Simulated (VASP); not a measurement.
# ZnPt3 in VASP: notebook, part 2 of 2

VASP 6.6.1. Earlier steps stand in the parts before.

**3. Single point, PBEsol**

The input, INCAR:

```
SYSTEM = ZnPt3
PREC     = Accurate       ! precision mode
ENCUT    = 400            ! plane-wave cutoff, eV
EDIFF    = 1E-6           ! SCF threshold, eV
ISMEAR   = -1             ! smearing method
SIGMA    = 0.1            ! smearing width, eV
LREAL    = .FALSE.        ! projectors in reciprocal space
LASPH    = .TRUE.         ! aspherical terms in the spheres
NELM     = 120            ! most SCF steps
ALGO     = Normal         ! electronic algorithm
ISIF     = 2              ! what is computed and relaxed
LWAVE    = .FALSE.        ! write WAVECAR
LCHARG   = .FALSE.        ! write CHGCAR
GGA      = PS             ! functional
NBANDS   = 52             ! bands
GGA_COMPAT= .FALSE.
```

The input, KPOINTS:

```
Automatic mesh
0
G
  1 2 2
  0 0 0
```

The input, POSCAR:

```
ZnPt3
1.0
    7.7860000000      0.0000000000      0.0000000000
    0.0000000000      3.8930000000      0.0000000000
    0.0000000000      0.0000000000      3.8930000000
Zn Pt
2 6
Direct
   -0.0012613666      0.0048222451     -0.0004032880
    0.5009100950      0.0003719497      0.0007896224
    0.0004798356      0.5005705112      0.4981140509
    0.2504860005     -0.0000616491      0.5016450039
    0.2503198048      0.4976858464      0.0010994092
    0.5009183149      0.5028040072      0.5004800925
    0.7501275366     -0.0010200360      0.4998153095
    0.7506809658      0.5013228872     -0.0003362445
```

Potentials or basis: VASP PAW PBE potentials, release 64 (Zn, Pt).

Run with:

```
cat potpaw_PBE.64/Zn/POTCAR potpaw_PBE.64/Pt/POTCAR > POTCAR
mpirun -np 1 vasp_std > vasp.out
```

OUTCAR:

```text
SYSTEM = ZnPt3
   PREC = Accurate
   ENCUT = 400
   EDIFF = 1E-6
   ISMEAR = -1
   LREAL = .FALSE.
   LASPH = .TRUE.
   NELM = 120
   ISIF = 2
   GGA = PS

 ion  position               nearest neighbor table
   1  0.999  0.005  1.000-   8 2.73   3 2.74   5 2.74   7 2.74   3 2.75   7 2.75   8 2.75   4 2.76
                             3 2.76   4 2.77   3 2.77   5 2.78
   2  0.501  0.000  0.001-   6 2.75   7 2.75   6 2.75   5 2.75   8 2.75   7 2.75   4 2.75   8 2.75
                             4 2.76   6 2.76   6 2.76   5 2.76
   3  0.000  0.501  0.498-   1 2.74   5 2.74   1 2.75   8 2.75   7 2.75   4 2.75   4 2.75   8 2.76
                             7 2.76   5 2.76   1 2.76   1 2.77
[... 421 lines left out ...]
  external PRESSURE =     -73.0007761 kB  Pullay stress =       0.0000000 kB

 VOLUME and BASIS-vectors are now :
 -----------------------------------------------------------------------------
  energy-cutoff  :      400.00
  volume of cell :      118.00
      direct lattice vectors                 reciprocal lattice vectors
     7.786000000  0.000000000  0.000000000     0.128435654  0.000000000  0.000000000
     0.000000000  3.893000000  0.000000000     0.000000000  0.256871307  0.000000000
     0.000000000  0.000000000  3.893000000     0.000000000  0.000000000  0.256871307

 POSITION                                       TOTAL-FORCE (eV/Angst)
 -----------------------------------------------------------------------------------
      7.77618      0.01877      3.89143         0.075036     -0.090517     -0.007013
      3.90009      0.00145      0.00307        -0.038400      0.026612     -0.004829
      0.00374      1.94872      1.93916         0.022645      0.017817      0.086528
      1.95028      3.89276      1.95290        -0.004450     -0.026974     -0.027304
      1.94899      1.93749      0.00428         0.017519      0.117228     -0.033822
      3.90015      1.95742      1.94837        -0.083183     -0.128939     -0.002233
      5.84049      3.88903      1.94578         0.030643      0.144299      0.001658
      5.84480      1.95165      3.89169        -0.019810     -0.059526     -0.012985
 -----------------------------------------------------------------------------------
    total drift:                                0.000118      0.000288     -0.000049

  FREE ENERGIE OF THE ION-ELECTRON SYSTEM (eV)
  ---------------------------------------------------
  free  energy   TOTEN  =       -47.9395255229 eV

  energy  without entropy=      -47.6701599116  energy(sigma->0) =      -47.80484272
```

OSZICAR:

```text
N       E                     dE             d eps       ncg     rms          rms(c)
DAV:   1     0.675358464851E+03    0.67536E+03   -0.33630E+04   416   0.162E+03
DAV:   2     0.251314587522E+02   -0.65023E+03   -0.61563E+03   428   0.413E+02
DAV:   3    -0.489397776494E+02   -0.74071E+02   -0.68889E+02   456   0.128E+02
DAV:   4    -0.515905052785E+02   -0.26507E+01   -0.26182E+01   460   0.270E+01
DAV:   5    -0.516367416458E+02   -0.46236E-01   -0.46142E-01   476   0.347E+00    0.277E+01
DAV:   6    -0.482903194186E+02    0.33464E+01   -0.10066E+01   436   0.162E+01    0.137E+01
DAV:   7    -0.480003029949E+02    0.29002E+00   -0.92973E-01   508   0.163E+01    0.569E+00
DAV:   8    -0.479470558250E+02    0.53247E-01   -0.30237E-01   568   0.679E+00    0.131E+00
DAV:   9    -0.479418553007E+02    0.52005E-02   -0.45876E-02   580   0.209E+00    0.485E-01
DAV:  10    -0.479397755524E+02    0.20797E-02   -0.88331E-03   496   0.678E-01    0.212E-01
DAV:  11    -0.479395470717E+02    0.22848E-03   -0.17997E-03   456   0.208E-01    0.100E-01
DAV:  12    -0.479395276379E+02    0.19434E-04   -0.10495E-04   468   0.783E-02    0.309E-02
DAV:  13    -0.479395257659E+02    0.18720E-05   -0.12169E-05   504   0.308E-02    0.161E-02
DAV:  14    -0.479395255229E+02    0.24306E-06   -0.30673E-06   376   0.131E-02
   1 F= -.47939526E+02 E0= -.47804843E+02  d E =-.269366E+00
```

stdout:

```text
POSCAR found type information on POSCAR ZnPt
 POSCAR found :  2 types and       8 ions
 scaLAPACK will be used
 -----------------------------------------------------------------------------
|                                                                             |
|                                                                             |
|     You enforced a specific xc type in the INCAR file but a different       |
|     I HOPE YOU KNOW WHAT YOU ARE DOING!                                     |
|                                                                             |
 -----------------------------------------------------------------------------

 LDA part: xc-table for (Slater+PW92), standard interpolation
 POSCAR, INCAR and KPOINTS ok, starting setup
 FFT: planning ... GRIDC
 FFT: planning ... GRID_SOFT
 FFT: planning ... GRID
 WAVECAR not read
 entering main loop
```

Run time: 25 s. Hardware: 1 thread of AMD EPYC 7R13 (Zen 3), shared host; peak memory 0.17 GiB.

What came out:

| Item | Value |
| --- | --- |
| Free energy | -47.9395 eV |
| Pressure | -7.3 GPa |
| Largest force | 0.153 eV/Å |
| Band gap on the k mesh | zero (bands 42 and 43 overlap by 0.43 eV) |

Forces on the atoms (eV/Å):
```
Zn   0.075 -0.091 -0.007
Zn  -0.038  0.027 -0.005
Pt   0.023  0.018  0.087
Pt  -0.004 -0.027 -0.027
Pt   0.018  0.117 -0.034
Pt  -0.083 -0.129 -0.002
Pt   0.031  0.144  0.002
Pt  -0.020 -0.060 -0.013
```

Levels at points of the mesh, in eV from the Fermi level:
```
           k point  band 39  band 40  band 41  band 42  band 43  band 44  band 45  band 46  band 47  band 48
(0.00, 0.00, 0.00)     0.03     0.38     0.38     0.38     0.40     1.05     1.05     1.06     5.04     6.81
(0.00, 0.50, 0.00)    -1.91    -1.57    -1.49    -0.91    -0.05     0.39     1.69     1.69     5.04     6.83
(0.00, 0.00, 0.50)    -1.91    -1.57    -1.49    -0.91    -0.05     0.39     1.69     1.69     5.04     6.83
(0.00, 0.50, 0.50)    -1.22    -1.22    -1.22    -0.55    -0.05    -0.02    -0.02    -0.02     1.69     1.69
```

Caveat: the k points lie up to 0.81 Å⁻¹ apart; the PAW data sets were made with another functional, which shifts forces and pressure a little; spin-orbit coupling is left out, which moves the levels of the heavy elements.

**4. Single point, PBEsol**

The input, INCAR:

```
PREC = Accurate
ENCUT = 400
EDIFF = 1E-6
ISMEAR = -1
SIGMA = 0.1
LREAL = F
LASPH = T
NELM = 120
ALGO = Normal
ISIF = 2
LWAVE = F
LCHARG = F
GGA = PS
NBANDS = 52
GGA_COMPAT = F
```

The input, KPOINTS:

```
regular mesh
0
Gamma
  1 2 2
```

The input, POSCAR:

```
ZnPt3
1.0
    7.7860000000      0.0000000000      0.0000000000
    0.0000000000      3.8930000000      0.0000000000
    0.0000000000      0.0000000000      3.8930000000
Zn Pt
2 6
Direct
   -0.0010816851      0.0070030825     -0.0000195222
    0.5021216286      0.0031872592      0.0038348317
    0.0006435911      0.5005846391      0.4976131518
    0.2505764192     -0.0006157205      0.5034513229
    0.2494419471      0.4962771641      0.0025037246
    0.5014830465      0.5036896995      0.5013475469
    0.7505616491     -0.0024220396      0.5003752890
    0.7504284613      0.5031993321     -0.0006319034
```

Run with:

```
cat potpaw_PBE.64/Zn/POTCAR potpaw_PBE.64/Pt/POTCAR > POTCAR
mpirun -np 1 vasp_std > vasp.out
```

Run time: 22 s. Hardware: 1 thread of AMD EPYC 7R13 (Zen 3), shared host; peak memory 0.16 GiB.

The run converged. Its results:

| Quantity | Value |
| --- | --- |
| Free energy | -47.9329 eV |
| Pressure | -7.3 GPa |
| Largest force | 0.293 eV/Å |
| Band gap on the k mesh | zero (bands 42 and 43 overlap by 0.43 eV) |

Forces on the atoms (eV/Å):
```
Zn   0.062 -0.125 -0.007
Zn  -0.104 -0.006 -0.044
Pt  -0.011  0.012  0.131
Pt   0.035 -0.035 -0.037
Pt   0.137  0.184 -0.060
Pt  -0.195 -0.167  0.009
Pt   0.039  0.291 -0.010
Pt   0.038 -0.154  0.017
```

Levels at points of the mesh, in eV from the Fermi level:
```csv
k point,band 39,band 40,band 41,band 42,band 43,band 44,band 45,band 46,band 47,band 48
"(0.00, 0.00, 0.00)",0.03,0.37,0.38,0.38,0.40,1.05,1.06,1.06,5.04,6.80
"(0.00, 0.50, 0.00)",-1.91,-1.56,-1.49,-0.91,-0.05,0.39,1.69,1.69,5.04,6.83
"(0.00, 0.00, 0.50)",-1.89,-1.56,-1.49,-0.91,-0.04,0.39,1.69,1.69,5.04,6.83
"(0.00, 0.50, 0.50)",-1.22,-1.21,-1.21,-0.55,-0.05,-0.02,-0.02,-0.01,1.69,1.69
```

Caveat: the k points lie up to 0.81 Å⁻¹ apart; the PAW data sets were made with another functional, which shifts forces and pressure a little; spin-orbit coupling is left out, which moves the levels of the heavy elements.

**5. Molecular dynamics, PBEsol**

The input, INCAR:

```
SYSTEM = ZnPt3
ALGO = Normal
EDIFF = 1E-5
ENCUT = 350
GGA = PS
GGA_COMPAT = .False.
IBRION = 0
ISIF = 2
ISMEAR = -1
ISYM = 0
LANGEVIN_GAMMA = 10 10
LASPH = .True.
LCHARG = .False.
LREAL = .False.
LWAVE = .False.
MAXMIX = 40
MDALGO = 3
NELM = 120
NELMIN = 4
NSW = 20
POTIM = 2.0
PREC = Normal
RANDOM_SEED = 383 0 0
SIGMA = 0.1
TEBEG = 100.0
TEEND = 100.0
```

The input, KPOINTS:

```
k-points
0
Gamma
  1 2 2
  0 0 0
```

The input, POSCAR:

```
ZnPt3
1.0
    7.7860000000      0.0000000000      0.0000000000
    0.0000000000      3.8930000000      0.0000000000
    0.0000000000      0.0000000000      3.8930000000
Zn Pt
2 6
Direct
    0.0000000000      0.0000000000      0.0000000000
    0.5000000000      0.0000000000      0.0000000000
    0.0000000000      0.5000000000      0.5000000000
    0.2500000000      0.0000000000      0.5000000000
    0.2500000000      0.5000000000      0.0000000000
    0.5000000000      0.5000000000      0.5000000000
    0.7500000000      0.0000000000      0.5000000000
    0.7500000000      0.5000000000      0.0000000000
```

Run with:

```
cat potpaw_PBE.64/Zn/POTCAR potpaw_PBE.64/Pt/POTCAR > POTCAR
mpirun -np 1 vasp_std > vasp.out
```

It took 1.8 min on 1 thread of AMD EPYC 7R13 (Zen 3), shared host; peak memory 0.13 GiB.

The path:
```tsv
step	potential energy change (eV)	largest force (eV/Å)	pressure (GPa)	volume (Å³)	temperature (K)
1	0.0000	0.0004	-7.78	118.00	91
2	0.0003	0.0515	-7.76	118.00	88
3	0.0011	0.1108	-7.74	118.00	89
4	0.0024	0.1657	-7.74	118.00	87
5	0.0041	0.2228	-7.73	118.00	93
6	0.0064	0.2886	-7.71	118.00	90
7	0.0089	0.3414	-7.70	118.00	86
8	0.0117	0.3894	-7.67	118.00	86
9	0.0150	0.4339	-7.67	118.00	85
10	0.0186	0.4767	-7.63	118.00	87
11	0.0223	0.5217	-7.63	118.00	86
12	0.0261	0.5700	-7.61	118.00	84
13	0.0299	0.6169	-7.58	118.00	76
14	0.0334	0.6501	-7.55	118.00	67
15	0.0366	0.6798	-7.55	118.00	64
16	0.0396	0.7029	-7.53	118.00	65
17	0.0424	0.7265	-7.52	118.00	67
18	0.0458	0.7566	-7.51	118.00	70
19	0.0491	0.7825	-7.49	118.00	75
20	0.0524	0.8083	-7.46	118.00	81
```

Caveat: the k points lie up to 0.81 Å⁻¹ apart; the PAW data sets were made with another functional, which shifts forces and pressure a little; spin-orbit coupling is left out, which moves the levels of the heavy elements.

**6. Summary**

| task | cell | cutoff (eV) | gap on the mesh (eV) | pressure (GPa) | largest force (eV/Å) |
| --- | --- | --- | --- | --- | --- |
| single point | as given, atomic positions A | 400 | none | -7.3 | 0.06 |
| single point | as given, atomic positions B | 400 | none | -7.3 | 0.15 |
| single point | as given, atomic positions C | 400 | none | -7.3 | 0.29 |
| molecular dynamics | as given, atomic positions D | 350 | - | - | - |

Alike in all rows: level PBEsol; potentials or basis VASP PAW PBE potentials, release 64 (Zn, Pt); no spin polarisation; k mesh 1 × 2 × 2; smearing fermi-dirac 0.1 eV.

Caveats: all runs use coarse meshes; the PAW data sets were made with another functional, which shifts forces and pressure a little; spin-orbit coupling is left out, which moves the levels of the heavy elements.

Total energies depend on the potentials used, so only differences within one code and one set of settings carry meaning.
